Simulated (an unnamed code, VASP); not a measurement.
## Cross-check of ZnCl2 (ZnCl2 monolayer (from P4_2/nmc)) between VASP and the unnamed code

Aim: how closely do two programs agree when they are given the same cell, functional and k mesh? Of the first pair: The structure shown is the start of the unnamed-code relaxation below; VASP solves that cell, so the two are compared at the walk's first step.

Method: plane waves, with VASP 6.6.1 beside it; PBE, in the unnamed code.

### 1. The starting structure

The cell holds 3 atoms: 1 Zn and 2 Cl. Cell: a = 3.700 Å, b = 3.700 Å, c = 29.135 Å, α = 90.0°, β = 90.0°, γ = 90.0°. Vacuum lies along c. The height across the vacuum is the one that the program set for its solve, not the one typed.

### 2. The unnamed code: relaxation, PBE

The unnamed code runs on its default PAW (the set named soft_2) files.

The two programs are compared at the cell with which this relaxation starts, whose forces are those of its first step.

Input file input.yaml:

```yaml
crystal:
  lattice:
    - [3.7, 0.0, 0.0]
    - [0.0, 3.7, 0.0]
    - [0.0, 0.0, 26.6675]
  atoms:
    - { symbol: Zn, position: [1.0, 0.5, 0.5] }
    - { symbol: Cl, position: [0.0, 1.0, 0.5500141] }
    - { symbol: Cl, position: [0.5, 0.5, 0.4499859] }
  periodic: [true, true, false]
basis:
  ecutwfc: 420
  xc_grid: 2
hamiltonian:
  xc: pbe
kpoints:
  mp_grid: { grid: [9, 9, 1] }
scf:
  occupations: { method: fermi_dirac, width: 0.02 }
  max_iter: 60
relax:
  f_tol: 0.005
  max_steps: 60
  cell: {}
output:
  forces: true
checkpoint:
  write: "../cell.run"
  compress: false
  write_wavefunctions: false
  write_every: 100000
```

Command:

```bash
dft run input.yaml --threads 4 --pin off --max-ram 15073MiB --backend cpu --events-out ev --progress --plain --runs-dir out
```

Numbers of over 12 decimals in the logs are rounded to 6 here.

What it wrote:

```text
Warning: crystal.periodic: the lattice vector that does not repeat stood 0.000° off the slab's normal, 26.668 Å along it as the deck builds it. The run solves the slab on a vector along the normal, 29.135 Å long, with every atom where it was (on the deck's vector they left 24.00 Å outside them, and the widest stretch free of ions among them is 1.33 Å). A fractional position that the run reports is one of the run's ce [...]
crystal.periodic: the lattice vector that does not repeat stood 0.000° off the slab's normal, 26.668 Å along it as the deck builds it. The run solves the slab on a vector along the normal, 29.135 Å long, with every atom where it was (on the deck's vector they left 24.00 Å outside them, and the widest stretch free of ions among them is 1.33 Å). A fractional position that the run reports is one of the run's cell, which [...]
Engine: dft, aarch64-unknown-linux-gnu
Pseudopotentials: kind: paw
Pseudopotential: Zn, paw, valence charge 12, recommended cutoff 420 eV (normal), Zn.paw
Pseudopotential: Cl, paw, valence charge 7, recommended cutoff 420 eV (normal), Cl.paw
Functional definition: PBE
  parameter kappa = 0.804
  parameter beta = 0.066725
  exchange = pbe_x(kappa = kappa, mu = beta*pi^2/3)
  correlation = pbe_c(beta = beta)
Crystal: 3 atoms, lattice volume = 398.858 Å³
Basis set: ecut = 420 eV, 7801 PW (Γ), exchange–correlation on 50×50×400 points (8 copies of the dense FFT grid, shifted against one another)
Bands: 17, of which v1, the nominal top of the filled ones, is band 13 counted from 1 (12 counted from 0)
Symmetry: 8 space group operations
Space group: P-4m2 (ITA 115), of the structure as read, at distance tolerance 7.4e-5 Å
k-points: 15 of 81
Non-local potential: Zn, projectors of the file, l = 0: 2, l = 1: 2, l = 2: 3, l = 3: 1
Non-local potential: Cl, projectors of the file, l = 0: 2, l = 1: 2, l = 2: 2
PAW form: soft (Blöchl's): semilocal exchange-correlation on the pseudo side does not see the compensation charge
PAW one-centre angular grid: Zn, 590 points (default); XC on 64 Gauss nodes
PAW one-centre angular grid: Cl, 110 points (default); XC on 64 Gauss nodes
Initial density: superposition of atomic densities (neutral atoms: chi_scale 0, normalization atom), corrected by the library's trained network
Initial wavefunctions: pseudopotential atomic-orbital guess
Functional: x = pbe(κ = 0.804, μ = 0.219515), c = pbe(β = 0.066725)
SCF iter   1: F=—  HF=-5481.466663 eV  |F-HF|=—  |Δ(HF+E_count)|=         —  Δρ=3.55e-4  dr2=1.38e-3  ethr=1.77e-3  ⟨swp⟩=11.3  Hψ=2103  notcnv=0
preconditioner: auto → Resta (q_TF=auto, 1.731 Å⁻¹)  ε∞=1.6  [insulator: Δε(μ)=4.366 eV  Ē_g=12.119 eV  σ=0.020 eV  W_gap=1.00  n_scr=28 (ndim 8)  ℏωp=9.5 eV  f_vac=0.792  D(μ)=0.00/eV (n_scr^D=0)  ε∞_Penn≈1.6  vacuum switching on, ρ_ref=1.1e-2 e/Å³]
SCF iter   2: F=—  HF=-5481.468222 eV  |F-HF|=—  |Δ(HF+E_count)|=   1.56e-3  Δρ=2.59e-4  dr2=4.61e-4  ethr=5.30e-6  ⟨swp⟩=3.7  Hψ=894  notcnv=0
[...]
Crystal: 3 atoms, lattice volume = 399.906 Å³
Basis set: ecut = 420 eV, 7833 PW (Γ), exchange–correlation on 50×50×400 points (8 copies of the dense FFT grid, shifted against one another)
Initial density: handed on by an earlier stage of this run
Initial wavefunctions: those handed on with the density
iter 1 solved again at ethr=3.15e-6 eV; its pass at ethr=3.10e-3 eV (dr2=8.18e-4 eV) is discarded
SCF iter   1: F=—  HF=-5481.476864 eV  |F-HF|=—  |Δ(HF+E_count)|=         —  Δρ=4.37e-4  dr2=8.75e-4  ethr=3.15e-6  ⟨swp⟩=3.3  Hψ=1847  notcnv=0
preconditioner: auto → Resta (q_TF=auto, 1.730 Å⁻¹)  ε∞=1.6  [insulator: Δε(μ)=4.311 eV  Ē_g=12.042 eV  σ=0.020 eV  W_gap=1.00  n_scr=28 (ndim 8)  ℏωp=9.5 eV  f_vac=0.790  D(μ)=0.00/eV (n_scr^D=0)  ε∞_Penn≈1.6  vacuum switching on, ρ_ref=1.1e-2 e/Å³]
SCF iter   2: F=—  HF=-5481.476638 eV  |F-HF|=—  |Δ(HF+E_count)|=   2.25e-4  Δρ=2.04e-4  dr2=7.38e-5  ethr=3.15e-6  ⟨swp⟩=2.0  Hψ=338  notcnv=0
SCF iter   3: F=—  HF=-5481.476487 eV  |F-HF|=—  |Δ(HF+E_count)|=   1.51e-4  Δρ=6.81e-5  dr2=9.90e-6  ethr=2.84e-7  ⟨swp⟩=2.3  Hψ=456  notcnv=0
SCF iter   4: F=—  HF=-5481.476488 eV  |F-HF|=—  |Δ(HF+E_count)|=   1.49e-6  Δρ=3.73e-5  dr2=3.01e-6  ethr=3.81e-8  ⟨swp⟩=2.0  Hψ=420  notcnv=0
SCF iter   5: F=-5481.476487 eV  HF=-5481.476487 eV  |F-HF|=6.73e-8  |Δ(HF+E_count)|=   1.22e-6  Δρ=8.13e-6  dr2=1.30e-7  ethr=1.15e-9  ⟨swp⟩=4.7  Hψ=1426  notcnv=0
SCF 2 converged in 5 iterations: F = -5481.476487 eV  dr2 = 1.30e-7
relax step   2: F+E_penalty+E_count = -5481.47648712 eV  Δ(F+E_penalty+E_count) = -8.271e-3 eV  max|allowed force component| = 9.884e-2 eV/Å  Δτ_max = 0.0200 Å  P = +0.340 N/m  Ω = 399.906 Å³  energy of the carried Pulay correction = -5.081e-5 eV  fix = [c, alpha, beta]  reactions: c +0.000 N/m  (5 SCF iters, dr2 threshold 3.00e-7 eV, accepted)
[...]
relax step   3: F+E_penalty+E_count = -5481.47821439 eV  Δ(F+E_penalty+E_count) = -1.727e-3 eV  max|allowed force component| = 2.627e-4 eV/Å  Δτ_max = 0.0105 Å  P = +0.082 N/m  Ω = 401.620 Å³  energy of the carried Pulay correction = -1.336e-4 eV  fix = [c, alpha, beta]  reactions: c +0.000 N/m  (5 SCF iters, dr2 threshold 3.00e-7 eV, accepted)
[...]
relax step   4: F+E_penalty+E_count = -5481.47831302 eV  Δ(F+E_penalty+E_count) = -9.863e-5 eV  max|allowed force component| = 4.017e-4 eV/Å  Δτ_max = 0.0024 Å  P = +0.043 N/m  Ω = 402.773 Å³  energy of the carried Pulay correction = -1.891e-4 eV  fix = [c, alpha, beta]  reactions: c +0.000 N/m  (5 SCF iters, dr2 threshold 1.04e-8 eV, accepted)
[...]
relax step   5: F+E_penalty+E_count = -5481.47849526 eV  Δ(F+E_penalty+E_count) = -1.822e-4 eV  max|allowed force component| = 4.846e-4 eV/Å  Δτ_max = 0.0000 Å  P = +0.042 N/m  Ω = 402.773 Å³  fix = [c, alpha, beta]  reactions: c +0.000 N/m  stress off target by 4.24e-2 N/m on what of the cell is left free  SCF on the basis re-selected at this cell (its energy is not comparable with the rows above)  (6 SCF iters)
basis re-selected at this cell: Δ(F+E_penalty+E_count) = -1.822e-4 eV, ΔP = -0.000 N/m vs the last step (what re-selecting the basis moved, of the pressure what is left beyond the Pulay correction that the steps carried, after the strain that the cell walked since its last selection, with what the two solves' SCF thresholds leave and, on support functions, any second-order correction that the steps lacked; it is no m [...]
SCF converged after 6 iterations
Free energy (F): -5481.478495 eV
Harris-Foulkes:  -5481.478495 eV  (|F-HF|=2.74e-9)
Internal energy: -5481.478495 eV  (E = F + TS)
E sigma→0 (E₀):  -5481.478495 eV
Fermi energy:    -5.653670 eV
--- Per-component energies (eV) ---
  E_band       = -321.463740
  E_kinetic    = 451.473428
  E_local      = -29157.168114  (includes V_loc(G=0)·N_el)
  E_nonlocal   = 674.724731
  E_hartree    = 14199.688773
  E_xc         = -349.504014
  E_vxc        = -293.464793  (∫ρ·V_xc dr)
  E_paw        = -3149.868343  (= ΣΔE_a)
  E_vpaw       = -396.406639  (= ΣTr[D̂ρ^β])
  E_aug_tail   = -0.000182  (compensation charges beyond the density's cutoff)
  E_ewald      = 11849.175226
  E_smearing   = -0.000000  (= −TS)
  E_closure    = -0.000000  (closes the sum)
  Σ components = -5481.478495   (vs F -5481.478495, Δ=0.00e0)
--- Forces (eV/Å), atoms counted from 1 ---
  atom   1  Zn     0.00000000     0.00000000     0.00000000
  atom   2  Cl     0.00000000     0.00000000    -0.00048462
  atom   3  Cl     0.00000000     0.00000000     0.00048462
  max |Σ_I F_I| component: 0.00e0 eV/Å
--- 2D stress c σ (N/m, compression-positive) ---
        0.042419       0.000000       0.000000
        0.000000       0.042419       0.000000
        0.000000       0.000000       0.000000
  P = ½ c Tr σ = 0.0424 N/m
--- Relaxed structure (4 steps of the walk, 4 accepted, 1 SCFs on fresh bases) ---
  F+E_penalty+E_count = -5481.47849526 eV   max|allowed force component| = 4.846e-4 eV/Å   (the final SCF, on the basis selected at the relaxed cell)
  cell:  # Å, volume = 402.7729 Å³
    - [3.718113, 0, 0]
    - [0, 3.718113, 0.0]
    - [0, 0.0, 29.135004047]
  atoms:
    - { symbol: Zn, position: [1.0, 0.5, 0.457654] }
    - { symbol: Cl, position: [0, 1.0, 0.504400] }
    - { symbol: Cl, position: [0.5, 0.5, 0.410908] }
```

It took 12 s on 4 threads of Arm Neoverse V1, shared host; peak memory 0.59 GiB.

### 3. VASP: single point, PBE, start cell, pair 1

The same cell, functional, mesh and smearing now go to VASP, with its own data sets.

Lines of VASP's logs that name or quote its potential files are left out.

Input file INCAR:

```
SYSTEM = ZnCl2
PREC = Accurate
ENCUT = 400
EDIFF = 1E-06
NELM = 120
ISMEAR = -1
SIGMA = 0.02
LREAL = .FALSE.
ALGO = Normal
GGA = PE
NBANDS = 19
LORBIT = 11
LWAVE = .FALSE.
LCHARG = .FALSE.
ISIF = 2
LDIPOL = .TRUE.
IDIPOL = 3
DIPOL = 0.5 0.5 0.458
LVHAR = .TRUE.
LASPH = .TRUE.
GGA_COMPAT = .FALSE.
EFERMI = MIDGAP
NELMDL = -8
```

Input file POSCAR:

```
ZnCl2
1.0
    3.7000000000      0.0000000000      0.0000000000
    0.0000000000      3.7000000000      0.0000000000
    0.0000000000      0.0000000000     29.1350040000
Zn Cl
1 2
Direct
    0.0000000000      0.5000000000      0.4576539615
    0.0000000000      0.0000000000      0.5034322631
    0.5000000000      0.5000000000      0.4118756599
```

Input file KPOINTS:

```
Automatic mesh
0
Gamma
9 9 1
0 0 0
```

The projector-augmented-wave data sets are Zn and Cl (PBE family, release 64).

Command:

```bash
mpirun -np 1 vasp_std
```

What it wrote:

```text
[banner, memory and clock lines left out]
running    1 mpi-ranks, on    1 nodes
 distrk:  each k-point on    1 cores,    1 groups
 distr:  one band on    1 cores,    1 groups

 POSCAR found type information on POSCAR ZnCl
 POSCAR found :  2 types and       3 ions
 LDA part: xc-table for (Slater+PW92), standard interpolation
 POSCAR, INCAR and KPOINTS ok, starting setup
 FFT: planning ... GRIDC
 FFT: planning ... GRID_SOFT
 FFT: planning ... GRID
 WAVECAR not read
 entering main loop
       N       E                     dE             d eps       ncg     rms          rms(c)
DAV:   1     0.178260448381E+03    0.17826E+03   -0.79473E+03   594   0.801E+02
DAV:   2     0.216196594655E+02   -0.15664E+03   -0.15199E+03   786   0.199E+02
DAV:   3    -0.785690786715E+01   -0.29477E+02   -0.29411E+02   661   0.873E+01
DAV:   4    -0.874070207362E+01   -0.88379E+00   -0.88318E+00   743   0.194E+01
DAV:   5    -0.875114501998E+01   -0.10443E-01   -0.10442E-01   756   0.210E+00
DAV:   6    -0.875149830797E+01   -0.35329E-03   -0.35328E-03   792   0.360E-01
DAV:   7    -0.875151716392E+01   -0.18856E-04   -0.18856E-04   815   0.754E-02
DAV:   8    -0.875151795998E+01   -0.79606E-06   -0.79608E-06   797   0.133E-02    0.730E+00
DAV:   9    -0.821633106297E+01    0.53519E+00   -0.97439E-01   832   0.417E+01    0.563E+00
DAV:  10    -0.822327763528E+01   -0.69466E-02   -0.12926E+00   737   0.814E+00    0.186E+00
DAV:  11    -0.819809273036E+01    0.25185E-01   -0.15987E-01   766   0.595E+00    0.621E-01
DAV:  12    -0.819625223202E+01    0.18405E-02   -0.31865E-02   767   0.299E+00    0.244E-01
DAV:  13    -0.819654948043E+01   -0.29725E-03   -0.25969E-03   698   0.921E-01    0.756E-02
DAV:  14    -0.819689178430E+01   -0.34230E-03   -0.58746E-04   667   0.189E-01    0.656E-02
DAV:  15    -0.819701353616E+01   -0.12175E-03   -0.10242E-04   695   0.677E-02    0.124E-02
DAV:  16    -0.819709106555E+01   -0.77529E-04   -0.30204E-05   844   0.915E-02    0.852E-03
DAV:  17    -0.819723047992E+01   -0.13941E-03   -0.34326E-05   696   0.410E-02    0.807E-03
DAV:  18    -0.819726019548E+01   -0.29716E-04   -0.51487E-06   737   0.200E-02    0.300E-03
DAV:  19    -0.819730513575E+01   -0.44940E-04   -0.63579E-06   652   0.225E-02    0.213E-03
DAV:  20    -0.819732229527E+01   -0.17160E-04   -0.23523E-06   636   0.621E-03    0.121E-03
DAV:  21    -0.819732867787E+01   -0.63826E-05   -0.72332E-07   569   0.128E-02    0.109E-03
DAV:  22    -0.819732942658E+01   -0.74871E-06   -0.79363E-08   671   0.262E-03
   1 F= -.81973294E+01 E0= -.81973294E+01  d E =0.000000E+00
```

Hardware: 1 MPI rank of AMD EPYC 9R45 (Zen 5), shared host.

(Continued in part 2 of 2.)

[Lines on the potential files, build, host, timing and source positions are cut from VASP's logs without a mark.]

[Logs are printed without paths, hosts, clocks, repeated set-up lines and the standing remarks that a program may print on its own settings, such as how far it seeks lower states.]

[Hosts, paths, dates, database ids (printed as entryN), source tags and the programs' standing remarks are cut or masked in the printed files.]

[VASP runs that did not converge can be left out without a line of their own.]
